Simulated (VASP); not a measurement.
# CaMg3O4 (Pm-3m) in VASP: relaxation of volume and atoms at fixed shape with LDA

Aim: the relaxation of volume and atoms at fixed shape of CaMg3O4 with LDA.

Program: VASP 6.6.1. These are calculated values, not measurements. Logs are shortened: lines on timing, memory, paths and dates and some standing lists are left out, and cuts for length are marked.

## (1) The cell of the first run

It takes space group Pm-3m (No. 221, cubic). The conventional cell has a = 4.446 Å, b = 4.446 Å, c = 4.446 Å, α = 90.00°, β = 90.00°, γ = 90.00°. Ca (site symmetry m-3m) has 6 O at 2.22 Å within 2.9 Å. Within 2.9 Å of Mg (site symmetry 4/mmm) lie 6 O at 2.22 Å. O (site symmetry 4/mmm) has 2 Ca at 2.22 Å and 4 Mg at 2.22 Å within 2.9 Å. Within 2.9 Å of O (site symmetry m-3m) lie 6 Mg at 2.22 Å.

## (2) Relaxation of volume and atoms at fixed shape, LDA

INCAR

```
SYSTEM = CaMg3O4
  PREC = Accurate
  ENCUT = 600
  EDIFF = 1E-7
  ISMEAR = 0
  SIGMA = 0.01
  LREAL = .FALSE.
  LASPH = .TRUE.
  NELM = 120
  ALGO = Normal
  ISIF = 8
  LWAVE = .FALSE.
  LCHARG = .FALSE.
  IBRION = 2
  NSW = 50
  EDIFFG = -0.03
  GGA_COMPAT = .FALSE.
  NELMIN = 4
```

KPOINTS

```
regular mesh
0
G
  5 5 5
  0 0 0
```

POSCAR

```
CaMg3O4
1.0
    4.4460190000      0.0000000000      0.0000000000
    0.0000000000      4.4460190000      0.0000000000
    0.0000000000      0.0000000000      4.4460190000
Ca Mg O
1 3 4
Direct
    0.0000000000      0.0000000000      0.0000000000
    0.0000000000      0.5000000000      0.5000000000
    0.5000000000      0.0000000000      0.5000000000
    0.5000000000      0.5000000000      0.0000000000
    0.5000000000      0.0000000000      0.0000000000
    0.5000000000      0.5000000000      0.5000000000
    0.0000000000      0.0000000000      0.5000000000
    0.0000000000      0.5000000000      0.0000000000
```

Potentials or basis: VASP PAW LDA potentials, release 64 (Ca_sv, Mg, O).

Launch:

```bash
$ cat potpaw_LDA.64/Ca_sv/POTCAR potpaw_LDA.64/Mg/POTCAR potpaw_LDA.64/O/POTCAR > POTCAR
$ mpirun -np 1 vasp_std > vasp.out
```

OUTCAR:

```text
SYSTEM = CaMg3O4
   PREC = Accurate
   ENCUT = 600
   EDIFF = 1E-7
   ISMEAR = 0
   LREAL = .FALSE.
   LASPH = .TRUE.
   NELM = 120
   ISIF = 8
   IBRION = 2
   NSW = 50
   EDIFFG = -0.03
   NELMIN = 4

 ion  position               nearest neighbor table
   1  0.000  0.000  0.000-   5 2.22   7 2.22   8 2.22   7 2.22   8 2.22   5 2.22   2 3.14   3 3.14
                             2 3.14   2 3.14   4 3.14   3 3.14   2 3.14   3 3.14   4 3.14   4 3.14
   2  0.000  0.500  0.500-   6 2.22   7 2.22   8 2.22   8 2.22   7 2.22   6 2.22   1 3.14   4 3.14
                             1 3.14   1 3.14   3 3.14   3 3.14   1 3.14   3 3.14   4 3.14   4 3.14
   3  0.500  0.000  0.500-   5 2.22   6 2.22   7 2.22   5 2.22   6 2.22   7 2.22   1 3.14   4 3.14
                             1 3.14   2 3.14   4 3.14   2 3.14   4 3.14   1 3.14   2 3.14   4 3.14
   4  0.500  0.500  0.000-   5 2.22   6 2.22   8 2.22   6 2.22   5 2.22   8 2.22   2 3.14   3 3.14
                             1 3.14   1 3.14   3 3.14   2 3.14   3 3.14   1 3.14   2 3.14   3 3.14
   5  0.500  0.000  0.000-   1 2.22   3 2.22   4 2.22   3 2.22   4 2.22   1 2.22
   6  0.500  0.500  0.500-   2 2.22   3 2.22   4 2.22   4 2.22   3 2.22   2 2.22
   7  0.000  0.000  0.500-   1 2.22   2 2.22   3 2.22   1 2.22   2 2.22   3 2.22
   8  0.000  0.500  0.000-   1 2.22   2 2.22   4 2.22   2 2.22   1 2.22   4 2.22

  LATTYP: Found a simple cubic cell.
 ALAT       =     4.4460190000

  Lattice vectors:

 A1 = (   4.4460190000,   0.0000000000,   0.0000000000)
 A2 = (   0.0000000000,   4.4460190000,   0.0000000000)
 A3 = (   0.0000000000,   0.0000000000,   4.4460190000)

Analysis of symmetry for initial positions (statically):
=====================================================================
 Subroutine PRICEL returns:
 Original cell was already a primitive cell.

 Routine SETGRP: Setting up the symmetry group for a
 simple cubic supercell.

 Subroutine GETGRP returns: Found 48 space group operations
 (whereof 48 operations were pure point group operations)
 out of a pool of 48 trial point group operations.

The static configuration has the point symmetry O_h .

Analysis of symmetry for dynamics (positions and initial velocities):
=====================================================================
 Subroutine PRICEL returns:
 Original cell was already a primitive cell.

 Routine SETGRP: Setting up the symmetry group for a
 simple cubic supercell.

 Subroutine GETGRP returns: Found 48 space group operations
 (whereof 48 operations were pure point group operations)
 out of a pool of 48 trial point group operations.

The dynamic configuration has the point symmetry O_h .

 Subroutine INISYM returns: Found 48 space group operations
 (whereof 48 operations are pure point group operations),
 and found     1 'primitive' translations

----------------------------------------------------------------------------------------

                                     Primitive cell

  volume of cell :      87.8848

  direct lattice vectors                    reciprocal lattice vectors
     4.446019000  0.000000000  0.000000000     0.224920316  0.000000000  0.000000000
     0.000000000  4.446019000  0.000000000     0.000000000  0.224920316  0.000000000
     0.000000000  0.000000000  4.446019000     0.000000000  0.000000000  0.224920316

  length of vectors
     4.446019000  4.446019000  4.446019000     0.224920316  0.224920316  0.224920316

  position of ions in fractional coordinates (direct lattice)
     0.000000000  0.000000000  0.000000000
     0.000000000  0.500000000  0.500000000
     0.500000000  0.000000000  0.500000000
     0.500000000  0.500000000  0.000000000
     0.500000000  0.000000000  0.000000000
     0.500000000  0.500000000  0.500000000
     0.000000000  0.000000000  0.500000000
     0.000000000  0.500000000  0.000000000

  ion indices of the primitive-cell ions
   primitive index   ion index
                 1           1
                 2           2
                 3           3
                 4           4
                 5           5
                 6           6
                 7           7
                 8           8

----------------------------------------------------------------------------------------

 KPOINTS: regular mesh

Automatic generation of k-mesh.
 Grid dimensions read from file:
 generate k-points for:    5    5    5

 Generating k-lattice:

  Cartesian coordinates                     Fractional coordinates (reciprocal lattice)
     0.044984063  0.000000000  0.000000000     0.200000000  0.000000000  0.000000000
     0.000000000  0.044984063  0.000000000     0.000000000  0.200000000  0.000000000
     0.000000000  0.000000000  0.044984063     0.000000000  0.000000000  0.200000000

  Length of vectors
     0.044984063  0.044984063  0.044984063

  Shift w.r.t. Gamma in fractional coordinates (k-lattice)
     0.000000000  0.000000000  0.000000000

 Subroutine IBZKPT returns following result:
 ===========================================

 Found     10 irreducible k-points:

 Following reciprocal coordinates:
            Coordinates               Weight
  0.000000  0.000000  0.000000      1.000000
  0.200000  0.000000  0.000000      6.000000
  0.400000  0.000000  0.000000      6.000000
  0.200000  0.200000  0.000000     12.000000
  0.400000  0.200000  0.000000     24.000000
  0.400000  0.400000  0.000000     12.000000
  0.200000  0.200000  0.200000      8.000000
  0.400000  0.200000  0.200000     24.000000
  0.400000  0.400000  0.200000     24.000000
  0.400000  0.400000  0.400000      8.000000
   k-points           NKPTS =     10   k-points in BZ     NKDIM =     10   number of bands    NBANDS=     25
   number of dos      NEDOS =    301   number of ions     NIONS =      8
   total plane-waves  NPLWV =  46656
   dimension x,y,z NGX =    36 NGY =   36 NGZ =   36
   dimension x,y,z NGXF=    72 NGYF=   72 NGZF=   72
   ions per type =               1   3   4
   NGX,Y,Z   is equivalent  to a cutoff of  13.46, 13.46, 13.46 a.u.
   NGXF,Y,Z  is equivalent  to a cutoff of  26.92, 26.92, 26.92 a.u.
 SYSTEM =  CaMg3O4
   PREC   = accura    normal or accurate (medium, high low for compatibility)
   ISTART =      0    job   : 0-new  1-cont  2-samecut
   ICHARG =      2    charge: 1-file 2-atom 10-const
   ISPIN  =      1    spin polarized calculation?
   LNONCOLLINEAR =      F non collinear calculations
   LSORBIT =      F    spin-orbit coupling
   LASPH  =      T    aspherical Exc in radial PAW
   ENCUT  =  600.0 eV  44.10 Ry    6.64 a.u.   8.88  8.88  8.88*2*pi/ulx,y,z
   NELM   =    120;   NELMIN=  4; NELMDL= -5     # of ELM steps
   EDIFF  = 0.1E-06   stopping-criterion for ELM
   LREAL  =      F    real-space projection
   EDIFFG = -.3E-01   stopping-criterion for IOM
   NSW    =     50    number of steps for IOM
   IBRION =      2    ionic relax: 0-MD 1-quasi-New 2-CG
   NFREE  =      1    steps in history (QN), initial steepest desc. (CG)
   ISIF   =      8    stress and relaxation
   ISYM   =      2    0-nonsym 1-usesym 2-fastsym
   POTIM  = 0.5000    time-step for ionic-motion
   TEBEG  =    0.0;   TEEND  =   0.0 temperature during run
   PSTRESS=    0.0 pullay stress
   NELECT =      40.0000    total number of electrons
   NUPDOWN=      -1.0000    fix difference up-down
   EMIN   =  10.00;   EMAX   =-10.00  energy-range for DOS
   EFERMI =   0.00;   METHOD = LEGACY
   ISMEAR =     0;   SIGMA  =   0.01  broadening in eV -4-tet -1-fermi 0-gaus
   EFERMI_NEDOS =   21; number of points for ismear=-14 and -15
   IALGO  =     38    algorithm
   IMIX   =      4    mixing-type and parameters
     AMIX     =   0.40;   BMIX     =  1.00
     AMIX_MAG =   1.60;   BMIX_MAG =  1.00
  volume/ion in A,a.u.               =      10.99        74.13
  Fermi-wavevector in a.u.,A,eV,Ry     =   1.259284  2.379701 21.576050  1.585795
  Thomas-Fermi vector in A             =   2.392851
   LORBIT       =      0    0 simple, 1 ext, 2 COOP (PROOUT), +10 PAW based schemes
   GGA     = CA    functional components
   LHFCALC =     F    Hartree Fock is set to
   AEXX    =    0.0000 exact exchange contribution
   IVDW    =     0    specifies the selected vdW correction
   LEPSILON=     F    determine dielectric tensor
   LRPA    =     F    only Hartree local field effects (RPA)
 conjugate gradient relaxation of ions
 non-spin polarized calculation
 Gauss-broadening in eV      SIGMA  =   0.01
  energy-cutoff  :      600.00
  volume of cell :       87.88
 maximum number of plane-waves:      2947
 NGX is ok and might be reduce to    36
   NGX = 17   NGY = 17   NGZ = 17

--------------------------------------- Ionic step        1  -------------------------------------------

 number of electron      39.9999977 magnetization

 Free energy of the ion-electron system (eV)
  ---------------------------------------------------
  ext. energy  EPLUGINS =         0.00000000
  ---------------------------------------------------
  free energy    TOTEN  =       -53.22904372 eV

  energy without entropy =      -53.22904372  energy(sigma->0) =      -53.22904372

------------------------ aborting loop because EDIFF is reached ----------------------------------------

  FORCE on cell =-STRESS in cart. coord.  units (eV):
  Direction    XX          YY          ZZ          XY          YZ          ZX
  --------------------------------------------------------------------------------------
  -------------------------------------------------------------------------------------
  Total       -5.5554358     -5.5554358     -5.5554358     -0.0000000      0.0000000      0.0000000
  in kB     -101.2779189   -101.2779189   -101.2779189     -0.0000000      0.0000000      0.0000000
  external PRESSURE =    -101.2779189 kB  Pullay stress =       0.0000000 kB

 VOLUME and BASIS-vectors are now :
 -----------------------------------------------------------------------------
  energy-cutoff  :      600.00
  volume of cell :       87.88
      direct lattice vectors                 reciprocal lattice vectors
     4.446019000  0.000000000  0.000000000     0.224920316  0.000000000  0.000000000
     0.000000000  4.446019000  0.000000000     0.000000000  0.224920316  0.000000000
     0.000000000  0.000000000  4.446019000     0.000000000  0.000000000  0.224920316
[... 43 lines left out ...]
 POSITION                                       TOTAL-FORCE (eV/Angst)
 -----------------------------------------------------------------------------------
      0.00000      0.00000      0.00000         0.000000      0.000000      0.000000
      0.00000      2.14854      2.14854         0.000000      0.000000      0.000000
      2.14854      0.00000      2.14854         0.000000      0.000000      0.000000
      2.14854      2.14854      0.00000         0.000000      0.000000      0.000000
      2.14854      0.00000      0.00000         0.000000      0.000000      0.000000
      2.14854      2.14854      2.14854         0.000000      0.000000      0.000000
      0.00000      0.00000      2.14854         0.000000      0.000000      0.000000
      0.00000      2.14854      0.00000         0.000000      0.000000      0.000000
 -----------------------------------------------------------------------------------
    total drift:                                0.000000      0.000000     -0.000000

  FREE ENERGIE OF THE ION-ELECTRON SYSTEM (eV)
  ---------------------------------------------------
  free  energy   TOTEN  =       -53.4095077857 eV

  energy  without entropy=      -53.4095077857  energy(sigma->0) =      -53.40950779

--------------------------------------- Ionic step        3  -------------------------------------------

 number of electron      39.9999990 magnetization

 Free energy of the ion-electron system (eV)
  ---------------------------------------------------
  ext. energy  EPLUGINS =         0.00000000
  ---------------------------------------------------
  free energy    TOTEN  =       -53.44175735 eV

  energy without entropy =      -53.44175735  energy(sigma->0) =      -53.44175735

 E-fermi :   3.2033     XC(G=0): -11.5406

 val. band max:        3.0636900224   @ k =   0.0000   0.0000   0.0000
 cond. band min:       6.8441813510   @ k =   0.0000   0.0000   0.0000
 fundamental gap:      3.7804913287
 Fermi energy:         3.2032919406

 k-point     1 :       0.0000    0.0000    0.0000
  band No.  band energies     occupation
      1     -32.4362      2.00000
      2     -14.1763      2.00000
      3     -14.1763      2.00000
      4     -14.1763      2.00000
      5     -13.6997      2.00000
      6     -12.6279      2.00000
[... 17 lines left out ...]
     24       8.9886      0.00000
     25      11.1491      0.00000
[... 272 lines left out ...]
 POSITION                                       TOTAL-FORCE (eV/Angst)
 -----------------------------------------------------------------------------------
      0.00000      0.00000      0.00000         0.000000      0.000000      0.000000
      0.00000      2.16852      2.16852         0.000000      0.000000      0.000000
      2.16852      0.00000      2.16852         0.000000      0.000000      0.000000
      2.16852      2.16852      0.00000         0.000000      0.000000      0.000000
      2.16852      0.00000      0.00000         0.000000      0.000000      0.000000
      2.16852      2.16852      2.16852         0.000000      0.000000      0.000000
      0.00000      0.00000      2.16852         0.000000      0.000000      0.000000
      0.00000      2.16852      0.00000         0.000000      0.000000      0.000000
 -----------------------------------------------------------------------------------
    total drift:                                0.000000      0.000000     -0.000000

  FREE ENERGIE OF THE ION-ELECTRON SYSTEM (eV)
  ---------------------------------------------------
  free  energy   TOTEN  =       -53.4417573527 eV

  energy  without entropy=      -53.4417573527  energy(sigma->0) =      -53.44175735

 reached required accuracy - stopping structural energy minimisation
```

Run time: 49 s. Hardware: 1 thread of Intel Xeon 8481C, shared host; peak memory 0.2 GiB.

Results:

| Quantity | Value |
| --- | --- |
| Free energy | -53.4418 eV |
| Relaxed volume | 10.20 Å³/atom |
| Relaxed cell | a = 4.337 Å, b = 4.337 Å, c = 4.337 Å, α = 90.00°, β = 90.00°, γ = 90.00° |
| Space group after relaxing (to 0.1 Å) | Pm-3m (No. 221) |
| Energy gained by relaxing | 26.6 meV/atom |
| Ionic steps | 3 |
| Pressure after relaxing | 0.0 GPa |
| Band gap on the k mesh | 3.78 eV |

Step by step:
```csv
step,energy change (eV),largest force (eV/Å),pressure (GPa),volume (Å³)
1,0.0000,0.0000,-10.13,87.88
2,-0.1805,0.0000,4.73,79.34
3,-0.2127,0.0000,0.01,81.58
```

Final structure:
```yaml
crystal:
  lattice:
    - [4.33704, 0.00000, 0.00000]
    - [0.00000, 4.33704, 0.00000]
    - [0.00000, 0.00000, 4.33704]
  atoms:
    - { symbol: Ca, position: [0.00000, 0.00000, 0.00000] }
    - { symbol: Mg, position: [0.00000, 0.50000, 0.50000] }
    - { symbol: Mg, position: [0.50000, 0.00000, 0.50000] }
    - { symbol: Mg, position: [0.50000, 0.50000, 0.00000] }
    - { symbol: O, position: [0.50000, 0.00000, 0.00000] }
    - { symbol: O, position: [0.50000, 0.50000, 0.50000] }
    - { symbol: O, position: [0.00000, 0.00000, 0.50000] }
    - { symbol: O, position: [0.00000, 0.50000, 0.00000] }
```
